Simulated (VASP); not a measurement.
## Dynamics of WC (Qusongite) at finite temperature

Wanted: temperature, pressure and structure of WC (Qusongite) along a short trajectory. The start is a cell from a database of measured crystal structures.

Calculated with VASP 6.6.1; LDA; plane waves and PAW (W, C).

This is a report of a sequence of runs, with most program output left out.

## (1) The structure

The structure is hexagonal, space group P-6m2 (No. 187). The conventional cell has a = 2.907 Å, b = 2.907 Å, c = 2.837 Å, α = 90.00°, β = 90.00°, γ = 120.00°. W has 6 C at 2.20 Å nearest. C has 6 W at 2.20 Å nearest. Farther neighbours are not listed.

Structure file:

```cif
data_structure
_symmetry_space_group_name_H-M 'P-6m2'
_symmetry_Int_Tables_number 187
_cell_length_a 2.9065
_cell_length_b 2.9065
_cell_length_c 2.8366
_cell_angle_alpha 90.000
_cell_angle_beta 90.000
_cell_angle_gamma 120.000
_cell_volume 20.75
loop_
_atom_site_label
_atom_site_type_symbol
_atom_site_symmetry_multiplicity
_atom_site_Wyckoff_symbol
_atom_site_fract_x
_atom_site_fract_y
_atom_site_fract_z
_atom_site_occupancy
W1 W 1 a 0.00000 0.00000 0.00000 1
C1 C 1 f 0.66667 0.33333 0.50000 1
```

## (2) Relax the host

Cell and atoms are relaxed first, so that later runs start from this functional's own cell.

INCAR reads:

```
SYSTEM = WC
PREC = Accurate
ENCUT = 520
EDIFF = 1E-06
NELM = 120
ISMEAR = 0
SIGMA = 0.1
LREAL = .FALSE.
ALGO = Normal
GGA = CA
NBANDS = 11
LASPH = .TRUE.
LORBIT = 11
LWAVE = .FALSE.
LCHARG = .FALSE.
KPAR = 4
IBRION = 2
NSW = 40
ISIF = 3
EDIFFG = -0.02
POTIM = 0.4
```

POSCAR reads:

```
WC
1.0
    2.9065000000      0.0000000000      0.0000000000
   -1.4532500000      2.5171028361      0.0000000000
    0.0000000000      0.0000000000      2.8366000000
W C
1 1
Direct
    0.0000000000      0.0000000000      0.0000000000
    0.6666666667      0.3333333333      0.5000000000
```

KPOINTS reads:

```
Automatic mesh
0
Gamma
7 7 7
0 0 0
```

Potentials, in the order of the species: W and C (LDA family, release 64).

The run is started by

```console
$ mpirun -np 4 vasp_std
```

Wall time 11 s (4 MPI ranks of Intel Xeon Platinum 8259CL at 2.50GHz (Skylake/Cascade Lake), shared host); peak memory 0.53 GiB; 35 s of CPU time.

The k-mesh is coarse for a metal. The data set W keeps the semicore shell frozen, which is cheaper and a little less accurate. The run keeps the 12 symmetry operations of its start, so it cannot find a distortion of lower symmetry.

Relaxation path:

| step | energy less that of the first step (eV) | largest force (eV/Å) | pressure (GPa) | volume (Å³) |
| --- | --- | --- | --- | --- |
| 1 | 0.0000 | 0.0000 | -9.04 | 20.75 |
| 2 | 0.0535 | 0.0000 | 23.20 | 19.38 |
| 3 | -0.0126 | 0.0000 | -0.20 | 20.32 |
| 4 | -0.0127 | 0.0000 | -0.05 | 20.32 |
| 5 | -0.0126 | 0.0000 | 0.17 | 20.31 |
| 6 | -0.0126 | 0.0000 | -0.38 | 20.33 |
| 7 | -0.0127 | 0.0000 | -0.10 | 20.32 |

| conventional cell, symmetrised | before | after | change |
| --- | --- | --- | --- |
| a (Å) | 2.907 | 2.887 | -0.7 % |
| b (Å) | 2.907 | 2.887 | -0.7 % |
| c (Å) | 2.837 | 2.815 | -0.8 % |
| volume (Å³/atom) | 10.38 | 10.16 | -2.1 % |

Final coordinates:

```xyz
2
Lattice="2.8868 0.0000 0.0000 -1.4434 2.5001 0.0000 0.0000 0.0000 2.8151" Properties=species:S:1:pos:R:3 pbc="T T T"
W     0.0000    0.0000    0.0000
C     1.4434    0.8334    1.4076
```

This step gave:

| Quantity | Value |
| --- | --- |
| electronic cycles | 38 |
| electrons | 10 |
| free energy (TOTEN) | -24.80 eV |
| energy at zero smearing | -24.80 eV |
| Fermi energy | 8.643 eV |
| metallic | yes |

The run ended after 7 ionic steps, 0.013 eV below its first step, once forces and stress met EDIFFG = -0.02.

## (3) Molecular dynamics

System of this step: WC (Qusongite). It takes space group P-6m2 (No. 187, hexagonal). Conventional cell: a = 2.887 Å, b = 2.887 Å, c = 2.815 Å, α = 90.00°, β = 90.00°, γ = 120.00°. Nearest to W lie 6 C at 2.18 Å. C has 6 W at 2.18 Å nearest. Farther neighbours are not listed.

Few k-points, a looser threshold and, at fixed cell, a modest cutoff make many steps affordable, at some cost in the accuracy of forces and more in that of pressure. The electronic smearing is set to the highest ionic temperature of the stage, and to no less than 300 K.

INCAR reads:

```
SYSTEM = WC
PREC = Normal
ENCUT = 520
EDIFF = 1E-04
NELM = 120
ISMEAR = -1
SIGMA = 0.0431
LREAL = Auto
ALGO = VeryFast
GGA = CA
NBANDS = 84
LASPH = .TRUE.
LWAVE = .FALSE.
LCHARG = .FALSE.
NCORE = 4
IBRION = 0
NSW = 210
POTIM = 1
TEBEG = 500
TEEND = 500
ISYM = 0
ISIF = 3
NELMIN = 4
MAXMIX = 40
NBLOCK = 1
RANDOM_SEED = 290723 0 0
NWRITE = 1
MDALGO = 3
LANGEVIN_GAMMA = 10 10
LANGEVIN_GAMMA_L = 10
PMASS = 100
PSTRESS = 0
```

POSCAR reads:

```
WC
1.0
    5.7736827054      0.0000000000      0.0000000000
   -2.8868413526      5.0001558962      0.0000000000
    0.0000000000      0.0000000000      8.4454327611
W C
12 12
Direct
    0.0000000000      0.0000000000      0.0000000000
    0.0000000000      0.0000000000      0.3333333333
    0.0000000000      0.0000000000      0.6666666667
    0.0000000000      0.5000000000      0.0000000000
    0.0000000000      0.5000000000      0.3333333333
    0.0000000000      0.5000000000      0.6666666667
    0.5000000000      0.0000000000      0.0000000000
    0.5000000000      0.0000000000      0.3333333333
    0.5000000000      0.0000000000      0.6666666667
    0.5000000000      0.5000000000      0.0000000000
    0.5000000000      0.5000000000      0.3333333333
    0.5000000000      0.5000000000      0.6666666667
    0.3333333333      0.1666666666      0.1666666667
    0.3333333333      0.1666666666      0.5000000000
    0.3333333333      0.1666666666      0.8333333333
    0.3333333333      0.6666666666      0.1666666667
    0.3333333333      0.6666666666      0.5000000000
    0.3333333333      0.6666666666      0.8333333333
    0.8333333333      0.1666666666      0.1666666667
    0.8333333333      0.1666666666      0.5000000000
    0.8333333333      0.1666666666      0.8333333333
    0.8333333333      0.6666666666      0.1666666667
    0.8333333333      0.6666666666      0.5000000000
    0.8333333333      0.6666666666      0.8333333333
```

KPOINTS reads:

```
Automatic mesh
0
Gamma
2 2 2
0 0 0
```

The run is started by

```console
$ mpirun -np 4 vasp_std
```

Run time: 33 min. Hardware: 4 MPI ranks; peak memory 0.75 GiB; 1.9 h of CPU time.

Under PSTRESS the energies of the steps are enthalpies, with the pressure-volume term.

The trajectory, sampled:

| time (fs) | T (K) | potential (meV/atom) |
| --- | --- | --- |
| 1.0 | 512 | 0.0 |
| 15.0 | 240 | 34.6 |
| 29.0 | 300 | 32.1 |
| 43.0 | 241 | 55.8 |
| 57.0 | 369 | 51.4 |
| 71.0 | 503 | 41.0 |
| 85.0 | 424 | 51.3 |
| 99.0 | 446 | 59.7 |
| 112.0 | 480 | 60.8 |
| 126.0 | 398 | 69.8 |
| 140.0 | 518 | 55.1 |
| 154.0 | 515 | 63.4 |
| 168.0 | 501 | 74.5 |
| 182.0 | 476 | 67.6 |
| 196.0 | 438 | 75.2 |
| 210.0 | 602 | 50.8 |

Mean square displacement at the end: W 0.0041 Å², C 0.0052 Å².

Positions (Å) and forces (eV/Å) at 210.0 fs:

```xyz
24
Lattice="5.761 -0.027 -0.047 -2.920 5.057 0.039 0.000 0.000 8.383" Properties=species:S:1:pos:R:3:forces:R:3 pbc="T T T"
W     2.852    4.986    0.170   -3.375    1.275   -0.610
W     2.735    4.933    2.952    0.955    2.350   -0.016
W     5.710   -0.012    5.710   -0.966   -0.492   -0.332
W     4.180    2.495    0.128    1.452   -1.189    0.674
W     4.239    2.474    2.934   -0.348   -0.521   -0.171
W     4.251    2.536    5.730   -0.479   -1.922   -0.341
W    -0.181    5.010    0.160    2.598    0.555    0.837
W    -0.091    5.016    2.985   -0.962   -0.532   -0.560
W    -0.132    5.020    5.806    1.372    0.778   -1.226
W     1.378    2.562    0.179   -1.525   -2.257   -0.603
W     1.345    2.428    2.933    0.229    1.300    0.542
W     1.343    2.531    5.799    0.253   -0.506   -2.012
C     1.368    0.745    1.547   -0.026    0.981    0.433
C     1.411    0.849    4.324   -0.674   -0.876    0.637
C     1.348    0.853    7.105    0.497   -0.121    0.876
C    -0.114    3.279    1.543    0.023    1.024    0.397
C    -0.037    3.342    4.291   -0.696   -0.013    1.563
C    -0.116    3.348    7.199    0.233    0.245   -0.600
C     4.158    0.811    1.546    1.280   -0.396   -0.595
C     4.245    0.770    4.272    0.224    0.663    1.377
C     4.297    0.830    7.170   -0.728   -0.336   -0.977
C     2.768    3.350    1.557    0.389   -0.751    0.038
C     2.791    3.323    4.332   -0.048   -0.097    0.330
C     2.791    3.334    7.116    0.273    0.749    0.264
```

This step gave:

```yaml
electronic_cycles: 856
electrons: 120
mean_temperature_over_the_second_half: 481.5 K
mean_potential_energy_over_the_second_half: -12.34 eV/atom
mean_volume: 10.20 Å³/atom
mean_pressure: 0.6848 GPa
```

Second half of the stage. Table of pair distribution g(r) by r; read off at these points:

| r (Å) | W-W | W-C | C-C |
| --- | --- | --- | --- |
| 0.04 | 0 | 0 | 0 |
| 0.21 | 0 | 0 | 0 |
| 0.39 | 0 | 0 | 0 |
| 0.56 | 0 | 0 | 0 |
| 0.64 | 0 | 0 | 0 |
| 0.81 | 0 | 0 | 0 |
| 0.99 | 0 | 0 | 0 |
| 1.16 | 0 | 0 | 0 |
| 1.33 | 0 | 0 | 0 |
| 1.50 | 0 | 0 | 0 |
| 1.67 | 0 | 0 | 0 |
| 1.84 | 0 | 0 | 0 |
| 1.93 | 0 | 0 | 0 |
| 2.10 | 0 | 5.84 | 0 |
| 2.27 | 0 | 5.00 | 0 |
| 2.44 | 0 | 0 | 0 |
| 2.61 | 0 | 0 | 0.172 |
| 2.79 | 4.58 | 0 | 3.64 |
| 2.87 | 8.67 | 0 | 8.01 |
| 2.96 | 4.32 | 0 | 4.93 |
| 3.04 | 0.458 | 0 | 0.624 |
| 3.21 | 0 | 0 | 0 |
| 3.39 | 0 | 0.047 | 0 |
| 3.56 | 0 | 2.67 | 0 |
| 3.73 | 0 | 1.52 | 0 |
| 3.90 | 0.848 | 0 | 1.68 |
| 4.07 | 6.85 | 0 | 5.48 |
| 4.16 | 0.903 | 0 | 1.77 |
| 4.33 | 0 | 0.024 | 0 |
| 4.50 | 0 | 3.23 | 0 |
| 4.67 | 0 | 4.89 | 0 |
| 4.84 | 0.158 | 0.098 | 0.215 |
| 5.01 | 1.99 | 0 | 1.79 |
| 5.19 | 0.07 | 0.057 | 0.198 |
| 5.36 | 0 | 1.69 | 0.019 |
| 5.44 | 0 | 1.28 | 0.04 |
| 5.61 | 1.39 | 0.009 | 1.43 |
| 5.79 | 4.62 | 0 | 4.60 |
| 5.96 | 0.025 | 0.446 | 0.109 |

From every step, with the plain mean of all displacements taken off; figures from the saved frames alone differ a little. The mean square displacement by time:

| time (fs) | W (Å²) | C (Å²) |
| --- | --- | --- |
| 5 | 3.0e-4 | 0.00165 |
| 10 | 9.0e-4 | 0.00405 |
| 15 | 0.0015 | 0.00425 |
| 20 | 0.0019 | 0.0027 |
| 25 | 0.0024 | 0.0018 |
| 30 | 0.003 | 0.0029 |
| 35 | 0.0035 | 0.0048 |
| 40 | 0.00395 | 0.0058 |
| 45 | 0.0042 | 0.00495 |
| 50 | 0.00425 | 0.00425 |
| 55 | 0.0042 | 0.0051 |
| 60 | 0.0039 | 0.0064 |
| 65 | 0.0036 | 0.0063 |
| 70 | 0.0033 | 0.0051 |
| 75 | 0.0032 | 0.0047 |
| 80 | 0.0032 | 0.00535 |
| 85 | 0.00335 | 0.00585 |
| 90 | 0.0036 | 0.0057 |
| 95 | 0.0039 | 0.0053 |
| 100 | 0.004 | 0.0054 |
| 105 | 0.004 | 0.0057 |
| 110 | 0.0038 | 0.00620 |
| 115 | 0.00385 | 0.0069 |
| 120 | 0.00395 | 0.00725 |
| 125 | 0.0039 | 0.0063 |
| 130 | 0.0036 | 0.0045 |
| 135 | 0.0033 | 0.0043 |
| 140 | 0.0032 | 0.0064 |
| 145 | 0.0032 | 0.00885 |
| 150 | 0.00335 | 0.00825 |
| 155 | 0.0035 | 0.00525 |
| 160 | 0.0036 | 0.0042 |
| 165 | 0.0038 | 0.0067 |
| 170 | 0.0041 | 0.0091 |
| 175 | 0.0045 | 0.0091 |
| 180 | 0.0045 | 0.008 |
| 185 | 0.0044 | 0.00675 |
| 190 | 0.0043 | 0.00715 |
| 195 | 0.0044 | 0.0086 |
| 200 | 0.0043 | 0.0082 |
| 205 | 0.004 | 0.0054 |

## (4) Molecular dynamics, bad settings

INCAR reads:

```
SYSTEM = WC
PREC = Normal
ENCUT = 520
EDIFF = 0.1
NELM = 60
ISMEAR = -1
SIGMA = 0.0431
LREAL = Auto
ALGO = Fast
GGA = CA
NBANDS = 84
LASPH = .TRUE.
LWAVE = .FALSE.
LCHARG = .FALSE.
NCORE = 4
IBRION = 0
NSW = 30
POTIM = 1
TEBEG = 600
MDALGO = 1
ANDERSEN_PROB = 0
ISYM = 0
NWRITE = 1
NELMIN = 2
```

POSCAR is that of step 3.

KPOINTS is that of step 3.

The run is started by

```console
$ mpirun -np 4 vasp_std
```

Elapsed: 3.1 min, on 4 MPI ranks; peak memory 0.75 GiB.

The fault in the input: electronic steps stopped far too early. The run ended without an error.

## (5) Summary of results

```
stage 1 (npt, 500 to 500 K) : mean temperature over the second half 482 K, mean pressure 0.685 GPa, mean volume 10.2 Å³/atom
```

**Reading.** Over the second half of the last stage the temperature averages 482 K, against a target of 500 K at its end. The stage lasts 209 fs, and over its second half the mean square displacements average 0.0039 Å² for W and 0.0068 Å² for C. In the last stage all atoms vibrate about fixed places. The run is short and the cell small, so averages carry sampling noise and a crystal can overheat past its melting point. Pair distances beyond half the cell's width count periodic images.

[Lines on the potential files, build, host, timing and source positions are cut from VASP's logs without a mark.]

[Logs are printed without paths, hosts, clocks, repeated set-up lines and the standing remarks that a program may print on its own settings, such as how far it seeks lower states.]

[Hosts, paths, dates, database ids (printed as entryN), source tags and the programs' standing remarks are cut or masked in the printed files.]

[Runs that stopped without an error message from VASP are left out.]
